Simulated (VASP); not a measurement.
Here is a VASP 6.6.1 calculation.

The input INCAR:

```
ALGO     = Fast           # electronic algorithm
EDIFF    = 1E-7           # SCF threshold, eV
ENCUT    = 520            # plane-wave cutoff, eV
GGA      = PE             # functional
ISIF     = 2              # what is computed and relaxed
ISMEAR   = 0              # smearing method
ISPIN    = 2              # spin polarisation
LASPH    = T              # aspherical terms in the spheres
LCHARG   = F              # write CHGCAR
LDAU     = T              # DFT+U
LDAUJ    = 0 0          
LDAUL    = 2 -1           # shell
LDAUPRINT= 1            
LDAUTYPE = 2            
LDAUU    = 8 0            # U, eV
LMAXMIX  = 4              # l up to which the mixer works
LORBIT   = 11             # projections on sites
LREAL    = F              # projectors in reciprocal space
LWAVE    = F              # write WAVECAR
MAGMOM   = 0 0 0 0        # initial moments
NBANDS   = 28             # bands
NELM     = 120            # most SCF steps
PREC     = Accurate       # precision mode
SIGMA    = 0.05           # smearing width, eV
```

Contents of KPOINTS:

```
k-points
0
Gamma
  6 6 4
```

The input POSCAR:

```
NiS
1.0
    3.4250012100      0.0000000000      0.0000000000
   -1.7125006100      2.9661380600      0.0000000000
    0.0000000000      0.0000000000      5.3399998700
Ni S
2 2
Direct
    0.0000000000      0.0000000000      0.0000000000
    0.0000000000      0.0000000000      0.5000000000
    0.3333333333      0.6666666667      0.2500000000
    0.6666666667      0.3333333333      0.7500000000
```

Potentials or basis: VASP PAW PBE potentials, release 64 (Ni, S).

Run with:

```sh
$ cat potpaw_PBE.64/Ni/POTCAR potpaw_PBE.64/S/POTCAR > POTCAR
$ mpirun -np 1 vasp_std > vasp.out
```

Q: Estimate the net moment.

A: 0.00 μB per cell.

Q: Estimate the band gap on the k mesh.

A: None (metal or under the smearing width).

Q: Predict the pressure.

A: -9.5 GPa.

Stress tensor (GPa, compression positive):
```
 -8.80   0.00   0.00
  0.00  -8.80   0.00
  0.00   0.00 -10.93
```

Run time: the PBE+U single point behind this (4 atoms in its input) took 2 min on one MPI rank of AMD EPYC 7R43 (Zen 3). The host was shared with other jobs, which can slow a run.
